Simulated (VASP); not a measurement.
# Ba2NCl (R-3m) in VASP: single point with PBEsol

Aim: the single point of Ba2NCl with PBEsol.

Everything below comes from runs of VASP 6.6.1. Logs are shortened: lines on timing, memory, paths and dates and some standing lists are left out, and cuts for length are marked.

## 1. The cell of the first run

It takes space group R-3m (No. 166, trigonal). The conventional cell has a = 4.132 Å, b = 4.132 Å, c = 22.944 Å, α = 90.00°, β = 90.00°, γ = 120.00°. Ba (site symmetry 3m) has 3 N at 2.81 Å and 3 Cl at 3.34 Å and 3 Ba at 3.81 Å within 3.9 Å. Within 3.7 Å of N (site symmetry -3m) lie 6 Ba at 2.81 Å. Within 4.6 Å of Cl (site symmetry -3m) lie 6 Ba at 3.34 Å and 6 Cl at 4.13 Å and 6 N at 4.51 Å.

## 2. Single point, PBEsol

Input file INCAR:

```
  PREC = Accurate
  ENCUT = 520
  EDIFF = 1E-6
  ISMEAR = 0
  SIGMA = 0.1
  LREAL = Auto
  LASPH = True
  NELM = 100
  ALGO = Normal
  ISIF = 2
  LWAVE = False
  LCHARG = True
  GGA = PS
  LELF = True
  LVHAR = True
  NBANDS = 78
  ISYM = 0
```

Input file KPOINTS:

```
Automatic mesh
0
Gamma
  2 2 2
  0.5 0.5 0.5
```

Input file POSCAR:

```
Ba2NCl
1.0
    4.1322631986     -7.1572898102      0.0000000000
   -4.1322631986     -7.1572898102      0.0000000000
    0.0000000000     -4.7715265401     -7.6479414800
Ba N Cl
8 4 4
Direct
    0.7314558200      0.7314558200      0.3056325400
    0.2314558200      0.7314558200      0.3056325400
    0.7314558200      0.2314558200      0.3056325400
    0.2314558200      0.2314558200      0.3056325400
    0.2685441800      0.2685441800      0.6943674600
    0.7685441800      0.2685441800      0.6943674600
    0.2685441800      0.7685441800      0.6943674600
    0.7685441800      0.7685441800      0.6943674600
    0.0000000000      0.0000000000      0.5000000000
    0.5000000000      0.0000000000      0.5000000000
    0.0000000000      0.5000000000      0.5000000000
    0.5000000000      0.5000000000      0.5000000000
    0.5000000000      0.5000000000      0.0000000000
    0.0000000000      0.5000000000      0.0000000000
    0.5000000000      0.0000000000      0.0000000000
    0.0000000000      0.0000000000      0.0000000000
```

Potentials or basis: VASP PAW PBE potentials, release 64 (Ba_sv, N, Cl).

Launch:

```bash
cat potpaw_PBE.64/Ba_sv/POTCAR potpaw_PBE.64/N/POTCAR potpaw_PBE.64/Cl/POTCAR > POTCAR
mpirun -np 1 vasp_std > vasp.out
```

OUTCAR:

```text
PREC = Accurate
   ENCUT = 520
   EDIFF = 1E-6
   ISMEAR = 0
   LREAL = Auto
   LASPH = True
   NELM = 100
   ISIF = 2
   GGA = PS
   ISYM = 0

 ion  position               nearest neighbor table
   1  0.731  0.731  0.306-  10 2.81  11 2.81  12 2.81  14 3.34  15 3.34  16 3.34   8 3.81   7 3.81
                             6 3.81   3 4.13   2 4.13   3 4.13   2 4.13   4 4.13   4 4.13
   2  0.231  0.731  0.306-   9 2.81  12 2.81  11 2.81  13 3.34  16 3.34  15 3.34   7 3.81   5 3.81
                             8 3.81   4 4.13   1 4.13   4 4.13   1 4.13   3 4.13   3 4.13
   3  0.731  0.231  0.306-   9 2.81  12 2.81  10 2.81  13 3.34  16 3.34  14 3.34   6 3.81   5 3.81
                             8 3.81   4 4.13   1 4.13   1 4.13   4 4.13   2 4.13   2 4.13
   4  0.231  0.231  0.306-  10 2.81  11 2.81   9 2.81  14 3.34  15 3.34  13 3.34   5 3.81   6 3.81
                             7 3.81   3 4.13   2 4.13   2 4.13   3 4.13   1 4.13   1 4.13
   5  0.269  0.269  0.694-  10 2.81  11 2.81  12 2.81  14 3.34  15 3.34  16 3.34   4 3.81   3 3.81
                             2 3.81   6 4.13   7 4.13   7 4.13   6 4.13   8 4.13   8 4.13
   6  0.769  0.269  0.694-   9 2.81  12 2.81  11 2.81  13 3.34  16 3.34  15 3.34   3 3.81   1 3.81
                             4 3.81   5 4.13   8 4.13   8 4.13   5 4.13   7 4.13   7 4.13
   7  0.269  0.769  0.694-   9 2.81  12 2.81  10 2.81  13 3.34  16 3.34  14 3.34   2 3.81   1 3.81
                             4 3.81   5 4.13   8 4.13   5 4.13   8 4.13   6 4.13   6 4.13
   8  0.769  0.769  0.694-  10 2.81  11 2.81   9 2.81  14 3.34  15 3.34  13 3.34   1 3.81   2 3.81
                             3 3.81   6 4.13   7 4.13   6 4.13   7 4.13   5 4.13   5 4.13
   9  0.000  0.000  0.500-   2 2.81   3 2.81   6 2.81   7 2.81   4 2.81   8 2.81
  10  0.500  0.000  0.500-   1 2.81   4 2.81   5 2.81   8 2.81   7 2.81   3 2.81
  11  0.000  0.500  0.500-   1 2.81   4 2.81   5 2.81   8 2.81   6 2.81   2 2.81
  12  0.500  0.500  0.500-   2 2.81   3 2.81   6 2.81   7 2.81   1 2.81   5 2.81
  13  0.500  0.500  0.000-   2 3.34   3 3.34   6 3.34   7 3.34   4 3.34   8 3.34
  14  0.000  0.500  0.000-   1 3.34   4 3.34   5 3.34   8 3.34   7 3.34   3 3.34
  15  0.500  0.000  0.000-   1 3.34   4 3.34   5 3.34   8 3.34   6 3.34   2 3.34
  16  0.000  0.000  0.000-   2 3.34   3 3.34   6 3.34   7 3.34   1 3.34   5 3.34

IMPORTANT INFORMATION: All symmetrisations will be switched off!
NOSYMM: (Re-)initialisation of all symmetry stuff for point group C_1.

----------------------------------------------------------------------------------------

                                     Primitive cell

  volume of cell :     452.3881

  direct lattice vectors                    reciprocal lattice vectors
     4.132263199 -7.157289810  0.000000000     0.120999069 -0.069858845  0.043584713
    -4.132263199 -7.157289810  0.000000000    -0.120999069 -0.069858845  0.043584713
     0.000000000 -4.771526540 -7.647941480     0.000000000  0.000000000 -0.130754139

  length of vectors
     8.264526397  8.264526397  9.014348252     0.146357986  0.146357986  0.130754139

  position of ions in fractional coordinates (direct lattice)
     0.731455820  0.731455820  0.305632540
     0.231455820  0.731455820  0.305632540
     0.731455820  0.231455820  0.305632540
     0.231455820  0.231455820  0.305632540
     0.268544180  0.268544180  0.694367460
     0.768544180  0.268544180  0.694367460
[... 8 lines left out ...]
     0.500000000  0.000000000  0.000000000
     0.000000000  0.000000000  0.000000000

  ion indices of the primitive-cell ions
   primitive index   ion index
                 1           1
                 2           2
                 3           3
                 4           4
                 5           5
                 6           6
[... 8 lines left out ...]
                15          15
                16          16

----------------------------------------------------------------------------------------

 KPOINTS: Automatic mesh

Automatic generation of k-mesh.
 Grid dimensions read from file:
 generate k-points for:    2    2    2

 Generating k-lattice:

  Cartesian coordinates                     Fractional coordinates (reciprocal lattice)
     0.060499535 -0.034929423  0.021792356     0.500000000  0.000000000  0.000000000
    -0.060499535 -0.034929423  0.021792356     0.000000000  0.500000000  0.000000000
     0.000000000  0.000000000 -0.065377069     0.000000000  0.000000000  0.500000000

  Length of vectors
     0.073178993  0.073178993  0.065377069

  Shift w.r.t. Gamma in fractional coordinates (k-lattice)
     0.500000000  0.500000000  0.500000000

 Subroutine IBZKPT returns following result:
 ===========================================

 Found     12 irreducible k-points:

 Following reciprocal coordinates:
            Coordinates               Weight
  0.250000  0.250000  0.250000      2.000000
  0.000000  0.250000  0.000000      2.000000
 -0.250000  0.000000 -0.000000      2.000000
 -0.250000  0.250000  0.250000      2.000000
  0.500000  0.250000  0.000000      2.000000
 -0.250000  0.500000  0.000000      2.000000
 -0.250000  0.250000 -0.250000      2.000000
  0.500000  0.250000  0.500000      2.000000
 -0.250000  0.500000  0.500000      2.000000
 -0.250000 -0.250000  0.250000      2.000000
  0.000000 -0.250000  0.500000      2.000000
  0.250000  0.000000  0.500000      2.000000
   k-points           NKPTS =     12   k-points in BZ     NKDIM =     12   number of bands    NBANDS=     78
   number of dos      NEDOS =    301   number of ions     NIONS =     16
   total plane-waves  NPLWV = 286720
   dimension x,y,z NGX =    64 NGY =   64 NGZ =   70
   dimension x,y,z NGXF=   128 NGYF=  128 NGZF=  140
   ions per type =               8   4   4
   NGX,Y,Z   is equivalent  to a cutoff of  12.87, 12.87, 12.91 a.u.
   NGXF,Y,Z  is equivalent  to a cutoff of  25.75, 25.75, 25.82 a.u.
 SYSTEM =  unknown system
   PREC   = accura    normal or accurate (medium, high low for compatibility)
   ISTART =      0    job   : 0-new  1-cont  2-samecut
   ICHARG =      2    charge: 1-file 2-atom 10-const
   ISPIN  =      1    spin polarized calculation?
   LNONCOLLINEAR =      F non collinear calculations
   LSORBIT =      F    spin-orbit coupling
   LASPH  =      T    aspherical Exc in radial PAW
   ENCUT  =  520.0 eV  38.22 Ry    6.18 a.u.  15.37 15.37 16.76*2*pi/ulx,y,z
   NELM   =    100;   NELMIN=  2; NELMDL= -5     # of ELM steps
   EDIFF  = 0.1E-05   stopping-criterion for ELM
   LREAL  =      T    real-space projection
   EDIFFG = 0.1E-04   stopping-criterion for IOM
   NSW    =      0    number of steps for IOM
   IBRION =     -1    ionic relax: 0-MD 1-quasi-New 2-CG
   NFREE  =      0    steps in history (QN), initial steepest desc. (CG)
   ISIF   =      2    stress and relaxation
   ISYM   =      0    0-nonsym 1-usesym 2-fastsym
   POTIM  = 0.5000    time-step for ionic-motion
   TEBEG  =    0.0;   TEEND  =   0.0 temperature during run
   PSTRESS=    0.0 pullay stress
   NELECT =     128.0000    total number of electrons
   NUPDOWN=      -1.0000    fix difference up-down
   EMIN   =  10.00;   EMAX   =-10.00  energy-range for DOS
   EFERMI =   0.00;   METHOD = LEGACY
   ISMEAR =     0;   SIGMA  =   0.10  broadening in eV -4-tet -1-fermi 0-gaus
   EFERMI_NEDOS =   21; number of points for ismear=-14 and -15
   IALGO  =     38    algorithm
   IMIX   =      4    mixing-type and parameters
     AMIX     =   0.40;   BMIX     =  1.00
     AMIX_MAG =   1.60;   BMIX_MAG =  1.00
  volume/ion in A,a.u.               =      28.27       190.80
  Fermi-wavevector in a.u.,A,eV,Ry     =   1.074751  2.030985 15.715944  1.155089
  Thomas-Fermi vector in A             =   2.210588
   LORBIT       =      0    0 simple, 1 ext, 2 COOP (PROOUT), +10 PAW based schemes
   GGA     = PS    functional components
   LHFCALC =     F    Hartree Fock is set to
   AEXX    =    0.0000 exact exchange contribution
   IVDW    =     0    specifies the selected vdW correction
   LEPSILON=     F    determine dielectric tensor
   LRPA    =     F    only Hartree local field effects (RPA)
 non-spin polarized calculation
 Gauss-broadening in eV      SIGMA  =   0.10
  energy-cutoff  :      520.00
  volume of cell :      452.39
 maximum number of plane-waves:     12185
 NGX is ok and might be reduce to    64
   NGX = 31   NGY = 31   NGZ = 33

 number of electron     127.9999997 magnetization

 Free energy of the ion-electron system (eV)
  ---------------------------------------------------
  ext. energy  EPLUGINS =         0.00000000
  ---------------------------------------------------
  free energy    TOTEN  =       -81.09240264 eV

  energy without entropy =      -81.09240264  energy(sigma->0) =      -81.09240264

 E-fermi :   2.9319     XC(G=0):  -9.0050

 val. band max:        2.4155518499   @ k =  -0.2500   0.0000  -0.0000
 cond. band min:       3.8305390045   @ k =   0.2500   0.2500   0.2500
 fundamental gap:      1.4149871546
 Fermi energy:         2.9318662343

 k-point     1 :       0.2500    0.2500    0.2500
  band No.  band energies     occupation
      1     -24.5066      2.00000
      2     -24.4131      2.00000
      3     -24.3887      2.00000
      4     -24.3887      2.00000
      5     -24.3684      2.00000
      6     -24.3435      2.00000
[... 68 lines left out ...]
     75       6.4333      0.00000
     76       6.4708      0.00000

 k-point     2 :       0.0000    0.2500    0.0000
  band No.  band energies     occupation
      1     -24.5066      2.00000
      2     -24.4131      2.00000
      3     -24.3887      2.00000
      4     -24.3887      2.00000
      5     -24.3684      2.00000
      6     -24.3435      2.00000
[... 68 lines left out ...]
     75       6.4333      0.00000
     76       6.4708      0.00000

 k-point     3 :      -0.2500    0.0000   -0.0000
  band No.  band energies     occupation
      1     -24.5066      2.00000
      2     -24.4131      2.00000
      3     -24.3887      2.00000
      4     -24.3887      2.00000
      5     -24.3684      2.00000
      6     -24.3435      2.00000
[... 700 lines left out ...]
     75       6.2229      0.00000
     76       6.2230      0.00000

 k-point    12 :       0.2500    0.0000    0.5000
  band No.  band energies     occupation
      1     -24.5025      2.00000
      2     -24.4124      2.00000
      3     -24.3889      2.00000
      4     -24.3889      2.00000
      5     -24.3728      2.00000
      6     -24.3443      2.00000
[... 68 lines left out ...]
     75       6.2230      0.00000
     76       6.2235      0.00000
 [bands above 76 left out]

------------------------ aborting loop because EDIFF is reached ----------------------------------------

  FORCE on cell =-STRESS in cart. coord.  units (eV):
  Direction    XX          YY          ZZ          XY          YZ          ZX
  --------------------------------------------------------------------------------------
  -------------------------------------------------------------------------------------
  Total       -4.4153088     -4.4085615     -4.3843372      0.0000000     -0.0004314     -0.0000220
  in kB      -15.6372556    -15.6133594    -15.5275668      0.0000000     -0.0015279     -0.0000779
  external PRESSURE =     -15.5927273 kB  Pullay stress =       0.0000000 kB

 VOLUME and BASIS-vectors are now :
 -----------------------------------------------------------------------------
  energy-cutoff  :      520.00
  volume of cell :      452.39
      direct lattice vectors                 reciprocal lattice vectors
     4.132263199 -7.157289810  0.000000000     0.120999069 -0.069858845  0.043584713
    -4.132263199 -7.157289810  0.000000000    -0.120999069 -0.069858845  0.043584713
     0.000000000 -4.771526540 -7.647941480     0.000000000  0.000000000 -0.130754139

 POSITION                                       TOTAL-FORCE (eV/Angst)
 -----------------------------------------------------------------------------------
      0.00000    -11.92882     -2.33746        -0.000033      0.000520     -0.042899
     -2.06613     -8.35017     -2.33746         0.000120      0.000295     -0.042893
      2.06613     -8.35017     -2.33746        -0.000128      0.000333     -0.042921
      0.00000     -4.77153     -2.33746         0.000033      0.000374     -0.042830
      0.00000     -7.15729     -5.31048         0.000037     -0.000525      0.042897
      2.06613    -10.73593     -5.31048        -0.000124     -0.000290      0.042890
[... 8 lines left out ...]
      2.06613     -3.57864      0.00000        -0.000001     -0.000003      0.000009
      0.00000      0.00000      0.00000         0.000001     -0.000000      0.000003
 -----------------------------------------------------------------------------------
    total drift:                               -0.000011      0.000002      0.000014

  FREE ENERGIE OF THE ION-ELECTRON SYSTEM (eV)
  ---------------------------------------------------
  free  energy   TOTEN  =       -81.0924026360 eV

  energy  without entropy=      -81.0924026360  energy(sigma->0) =      -81.09240264
```

It took 9.5 min on 1 thread of Intel Xeon 6975P-C (Granite Rapids), shared host; peak memory 0.74 GiB.

Results:

- Free energy: -81.0924 eV
- Pressure: -1.6 GPa
- Largest force: 0.043 eV/Å
- Band gap on the k mesh: 1.41 eV

Forces on the atoms (eV/Å):
```
Ba   0.000  0.001 -0.043
Ba   0.000  0.000 -0.043
Ba   0.000  0.000 -0.043
Ba   0.000  0.000 -0.043
Ba   0.000 -0.001  0.043
Ba   0.000  0.000  0.043
Ba   0.000  0.000  0.043
Ba   0.000  0.000  0.043
N    0.000  0.000  0.000
N    0.000  0.000  0.000
N    0.000  0.000  0.000
N    0.000  0.000  0.000
Cl   0.000  0.000  0.000
Cl   0.000  0.000  0.000
Cl   0.000  0.000  0.000
Cl   0.000  0.000  0.000
```

Levels at points of the mesh, in eV from the valence-band top:
```tsv
k point	band 62	band 63	band 64	band 65	band 66	band 67
(0.25, 0.25, 0.25)	-0.05	0.00	0.00	1.41	1.47	1.47
```

Caveat: the PAW data sets were made with another functional, which shifts forces and pressure a little; spin-orbit coupling is left out, which moves the levels of the heavy elements; a shifted mesh leaves out Γ, where band edges can lie. A k mesh can miss the band edges.
